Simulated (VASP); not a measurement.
# VPt (P4/mmm) in VASP: single point with PBEsol

Aim: the single point of VPt with PBEsol.

Program: VASP 6.6.1. These are calculated values, not measurements. Logs are shortened: lines on timing, memory, paths and dates and some standing lists are left out, and cuts for length are marked.

### Step 1. The cell of the first run

It takes space group P4/mmm (No. 123, tetragonal). Conventional cell: a = 2.669 Å, b = 2.669 Å, c = 3.867 Å, α = 90.00°, β = 90.00°, γ = 90.00°. Within 3.5 Å of V (site symmetry 4/mmm) lie 4 V at 2.67 Å and 8 Pt at 2.70 Å. Pt (site symmetry 4/mmm) has 4 Pt at 2.67 Å and 8 V at 2.70 Å within 3.5 Å.

### Step 2. Single point, PBEsol, collinear spin, ferromagnetic start

The input, INCAR:

```
  ALGO = Normal
  EDIFF = 1E-6
  ENCUT = 500
  GGA = PS
  GGA_COMPAT = False
  ISIF = 2
  ISMEAR = -1
  ISPIN = 2
  LASPH = True
  LCHARG = False
  LMAXMIX = 4
  LORBIT = 11
  LREAL = False
  LWAVE = False
  MAGMOM = 1.5 0
  NBANDS = 22
  NELM = 200
  PREC = Accurate
  SIGMA = 0.1
```

The input, KPOINTS:

```
k-points
0
Gamma
  8 8 5
```

The input, POSCAR:

```
VPt
1.0
    2.6689139834      0.0000000000      0.0000000000
    0.0000000000      2.6689139834      0.0000000000
    0.0000000000      0.0000000000      3.8667581541
V Pt
1 1
Direct
    0.5000000000      0.5000000000      0.5000000000
    0.0000000000      0.0000000000      0.0000000000
```

Potentials or basis: VASP PAW PBE potentials, release 64 (V_sv, Pt).

Started as:

```
$ cat potpaw_PBE.64/V_sv/POTCAR potpaw_PBE.64/Pt/POTCAR > POTCAR
$ mpirun -np 1 vasp_std > vasp.out
```

OUTCAR:

```text
EDIFF = 1E-6
   ENCUT = 500
   GGA = PS
   ISIF = 2
   ISMEAR = -1
   ISPIN = 2
   LASPH = True
   LORBIT = 11
   LREAL = False
   NELM = 200
   PREC = Accurate

 ion  position               nearest neighbor table
   1  0.500  0.500  0.500-   2 2.70   2 2.70   2 2.70   2 2.70   2 2.70   2 2.70   2 2.70   2 2.70

   2  0.000  0.000  0.000-   1 2.70   1 2.70   1 2.70   1 2.70   1 2.70   1 2.70   1 2.70   1 2.70

  LATTYP: Found a simple tetragonal cell.
 ALAT       =     2.6689139834
 C/A-ratio  =     1.4488133294

  Lattice vectors:

 A1 = (   2.6689139834,   0.0000000000,   0.0000000000)
 A2 = (   0.0000000000,   2.6689139834,   0.0000000000)
 A3 = (   0.0000000000,   0.0000000000,   3.8667581541)

Analysis of symmetry for initial positions (statically):
=====================================================================
 Subroutine PRICEL returns:
 Original cell was already a primitive cell.

 Routine SETGRP: Setting up the symmetry group for a
 simple tetragonal supercell.

 Subroutine GETGRP returns: Found 16 space group operations
 (whereof 16 operations were pure point group operations)
 out of a pool of 16 trial point group operations.

The static configuration has the point symmetry D_4h.

Analysis of symmetry for dynamics (positions and initial velocities):
=====================================================================
 Subroutine PRICEL returns:
 Original cell was already a primitive cell.

 Routine SETGRP: Setting up the symmetry group for a
 simple tetragonal supercell.

 Subroutine GETGRP returns: Found 16 space group operations
 (whereof 16 operations were pure point group operations)
 out of a pool of 16 trial point group operations.

The dynamic configuration has the point symmetry D_4h.

Analysis of structural, dynamic, and magnetic symmetry:
=====================================================================
 Subroutine PRICEL returns:
 Original cell was already a primitive cell.

 Routine SETGRP: Setting up the symmetry group for a
 simple tetragonal supercell.

 Subroutine GETGRP returns: Found 16 space group operations
 (whereof 16 operations were pure point group operations)
 out of a pool of 16 trial point group operations.

The overall configuration has the point symmetry D_4h.

 Subroutine INISYM returns: Found 16 space group operations
 (whereof 16 operations are pure point group operations),
 and found     1 'primitive' translations

----------------------------------------------------------------------------------------

                                     Primitive cell

  volume of cell :      27.5433

  direct lattice vectors                    reciprocal lattice vectors
     2.668913983  0.000000000  0.000000000     0.374684237  0.000000000  0.000000000
     0.000000000  2.668913983  0.000000000     0.000000000  0.374684237  0.000000000
     0.000000000  0.000000000  3.866758154     0.000000000  0.000000000  0.258614571

  length of vectors
     2.668913983  2.668913983  3.866758154     0.374684237  0.374684237  0.258614571

  position of ions in fractional coordinates (direct lattice)
     0.500000000  0.500000000  0.500000000
     0.000000000  0.000000000  0.000000000

  ion indices of the primitive-cell ions
   primitive index   ion index
                 1           1
                 2           2

----------------------------------------------------------------------------------------

 KPOINTS: k-points

Automatic generation of k-mesh.
 Grid dimensions read from file:
 generate k-points for:    8    8    5

 Generating k-lattice:

  Cartesian coordinates                     Fractional coordinates (reciprocal lattice)
     0.046835530  0.000000000  0.000000000     0.125000000  0.000000000  0.000000000
     0.000000000  0.046835530  0.000000000     0.000000000  0.125000000  0.000000000
     0.000000000  0.000000000  0.051722914     0.000000000  0.000000000  0.200000000

  Length of vectors
     0.046835530  0.046835530  0.051722914

  Shift w.r.t. Gamma in fractional coordinates (k-lattice)
     0.000000000  0.000000000  0.000000000

 Subroutine IBZKPT returns following result:
 ===========================================

 Found     45 irreducible k-points:

 Following reciprocal coordinates:
            Coordinates               Weight
  0.000000  0.000000  0.000000      1.000000
  0.125000  0.000000  0.000000      4.000000
  0.250000  0.000000  0.000000      4.000000
  0.375000  0.000000  0.000000      4.000000
  0.500000  0.000000  0.000000      2.000000
  0.125000  0.125000  0.000000      4.000000
[... 16 lines left out ...]
  0.375000  0.125000  0.200000     16.000000
  0.500000  0.125000  0.200000      8.000000
 [... further k-points ...]
   k-points           NKPTS =     45   k-points in BZ     NKDIM =     45   number of bands    NBANDS=     22
   number of dos      NEDOS =    301   number of ions     NIONS =      2
   total plane-waves  NPLWV =  11200
   dimension x,y,z NGX =    20 NGY =   20 NGZ =   28
   dimension x,y,z NGXF=    40 NGYF=   40 NGZF=   56
   ions per type =               1   1
   NGX,Y,Z   is equivalent  to a cutoff of  12.46, 12.46, 12.04 a.u.
   NGXF,Y,Z  is equivalent  to a cutoff of  24.92, 24.92, 24.08 a.u.
 SYSTEM =  unknown system
   PREC   = accura    normal or accurate (medium, high low for compatibility)
   ISTART =      0    job   : 0-new  1-cont  2-samecut
   ICHARG =      2    charge: 1-file 2-atom 10-const
   ISPIN  =      2    spin polarized calculation?
   LNONCOLLINEAR =      F non collinear calculations
   LSORBIT =      F    spin-orbit coupling
   LASPH  =      T    aspherical Exc in radial PAW
   ENCUT  =  500.0 eV  36.75 Ry    6.06 a.u.   4.87  4.87  7.05*2*pi/ulx,y,z
   NELM   =    200;   NELMIN=  2; NELMDL= -5     # of ELM steps
   EDIFF  = 0.1E-05   stopping-criterion for ELM
   LREAL  =      F    real-space projection
   EDIFFG = 0.1E-04   stopping-criterion for IOM
   NSW    =      0    number of steps for IOM
   IBRION =     -1    ionic relax: 0-MD 1-quasi-New 2-CG
   NFREE  =      0    steps in history (QN), initial steepest desc. (CG)
   ISIF   =      2    stress and relaxation
   ISYM   =      2    0-nonsym 1-usesym 2-fastsym
   POTIM  = 0.5000    time-step for ionic-motion
   TEBEG  =    0.0;   TEEND  =   0.0 temperature during run
   PSTRESS=    0.0 pullay stress
   NELECT =      23.0000    total number of electrons
   NUPDOWN=      -1.0000    fix difference up-down
   EMIN   =  10.00;   EMAX   =-10.00  energy-range for DOS
   EFERMI =   0.00;   METHOD = LEGACY
   ISMEAR =    -1;   SIGMA  =   0.10  broadening in eV -4-tet -1-fermi 0-gaus
   EFERMI_NEDOS =   21; number of points for ismear=-14 and -15
   IALGO  =     38    algorithm
   IMIX   =      4    mixing-type and parameters
     AMIX     =   0.40;   BMIX     =  1.00
     AMIX_MAG =   1.60;   BMIX_MAG =  1.00
  volume/ion in A,a.u.               =      13.77        92.94
  Fermi-wavevector in a.u.,A,eV,Ry     =   1.541625  2.913249 32.335707  2.376607
  Thomas-Fermi vector in A             =   2.647544
   LORBIT       =     11    0 simple, 1 ext, 2 COOP (PROOUT), +10 PAW based schemes
   GGA     = PS    functional components
   LHFCALC =     F    Hartree Fock is set to
   AEXX    =    0.0000 exact exchange contribution
   IVDW    =     0    specifies the selected vdW correction
   LEPSILON=     F    determine dielectric tensor
   LRPA    =     F    only Hartree local field effects (RPA)
 spin polarized calculation
  energy-cutoff  :      500.00
  volume of cell :       27.54
 maximum number of plane-waves:       710
 NGX is ok and might be reduce to    20
   NGX =  9   NGY =  9   NGZ = 15

 number of electron      22.9999997 magnetization      -0.0002448

 number of electron      22.9999997 magnetization       0.0002212

 Free energy of the ion-electron system (eV)
  ---------------------------------------------------
  ext. energy  EPLUGINS =         0.00000000
  ---------------------------------------------------
  free energy    TOTEN  =       -17.80410512 eV

  energy without entropy =      -17.76830382  energy(sigma->0) =      -17.78620447

 E-fermi :  11.5055     XC(G=0): -13.5731

 val. band max:       11.4902313207   @ k =   0.2500   0.2500   0.0000
 cond. band min:      11.6021353515   @ k =   0.0000   0.0000   0.0000
 fundamental gap:      0.1119040308
 Fermi energy:        11.5054570086

 spin component 1

 k-point     1 :       0.0000    0.0000    0.0000
  band No.  band energies     occupation
      1     -52.7062      1.00000
      2     -26.7934      1.00000
      3     -26.3189      1.00000
      4     -26.3189      1.00000
      5       1.7857      1.00000
      6       4.7082      1.00000
[... 14 lines left out ...]
     21      32.0554      0.00000
     22      32.7671      0.00000
[... 552 lines left out ...]
  band No.  band energies     occupation
      1     -52.6336      1.00000
      2     -26.8000      1.00000
      3     -26.7399      1.00000
      4     -26.3461      1.00000
      5       5.3650      1.00000
      6       5.5291      1.00000
[... 14 lines left out ...]
     21      28.3874      0.00000
     22      28.7537      0.00000

 [... further k-points ...]

 spin component 2

 k-point     1 :       0.0000    0.0000    0.0000
  band No.  band energies     occupation
      1     -52.7059      1.00000
      2     -26.7931      1.00000
      3     -26.3187      1.00000
      4     -26.3187      1.00000
      5       1.7858      1.00000
      6       4.7082      1.00000
[... 14 lines left out ...]
     21      32.0555      0.00000
     22      32.7672      0.00000
[... 552 lines left out ...]
  band No.  band energies     occupation
      1     -52.6333      1.00000
      2     -26.7997      1.00000
      3     -26.7395      1.00000
      4     -26.3459      1.00000
      5       5.3650      1.00000
      6       5.5290      1.00000
[... 14 lines left out ...]
     21      28.3875      0.00000
     22      28.7537      0.00000

 [... further k-points ...]

------------------------ aborting loop because EDIFF is reached ----------------------------------------

  FORCE on cell =-STRESS in cart. coord.  units (eV):
  Direction    XX          YY          ZZ          XY          YZ          ZX
  --------------------------------------------------------------------------------------
  -------------------------------------------------------------------------------------
  Total       -0.0402024     -0.0402024     -0.0233012      0.0000000      0.0000000      0.0000000
  in kB       -2.3385514     -2.3385514     -1.3554154      0.0000000      0.0000000      0.0000000
  external PRESSURE =      -2.0108394 kB  Pullay stress =       0.0000000 kB

 VOLUME and BASIS-vectors are now :
 -----------------------------------------------------------------------------
  energy-cutoff  :      500.00
  volume of cell :       27.54
      direct lattice vectors                 reciprocal lattice vectors
     2.668913983  0.000000000  0.000000000     0.374684237  0.000000000  0.000000000
     0.000000000  2.668913983  0.000000000     0.000000000  0.374684237  0.000000000
     0.000000000  0.000000000  3.866758154     0.000000000  0.000000000  0.258614571

 POSITION                                       TOTAL-FORCE (eV/Angst)
 -----------------------------------------------------------------------------------
      1.33446      1.33446      1.93338         0.000000      0.000000      0.000000
      0.00000      0.00000      0.00000         0.000000      0.000000      0.000000
 -----------------------------------------------------------------------------------
    total drift:                               -0.000000      0.000000      0.000000

  FREE ENERGIE OF THE ION-ELECTRON SYSTEM (eV)
  ---------------------------------------------------
  free  energy   TOTEN  =       -17.8041051160 eV

  energy  without entropy=      -17.7683038167  energy(sigma->0) =      -17.78620447

 total charge

# of ion       s       p       d       tot
------------------------------------------
    1        2.293   6.222   3.031  11.546
    2        0.775   0.825   7.989   9.588
--------------------------------------------------
tot          3.068   7.046  11.020  21.135

 magnetization (x)

# of ion       s       p       d       tot
------------------------------------------
    1       -0.000  -0.000   0.000   0.000
    2       -0.000   0.000  -0.000  -0.000
--------------------------------------------------
tot         -0.000   0.000   0.000   0.000
```

It took 32 s on 1 thread of Intel Xeon 8481C, shared host; peak memory 0.17 GiB.

What came out:

* Free energy: -17.8041 eV
* Pressure: -0.2 GPa
* Net moment: 0.00 μB per cell
* Valence electrons inside the program's atomic spheres: V 11.55; Pt 9.59

Caveat: the moments typed at the start vanished in this run; the PAW data sets were made with another functional, which shifts forces and pressure a little; spin-orbit coupling is left out, which moves the levels of the heavy elements.
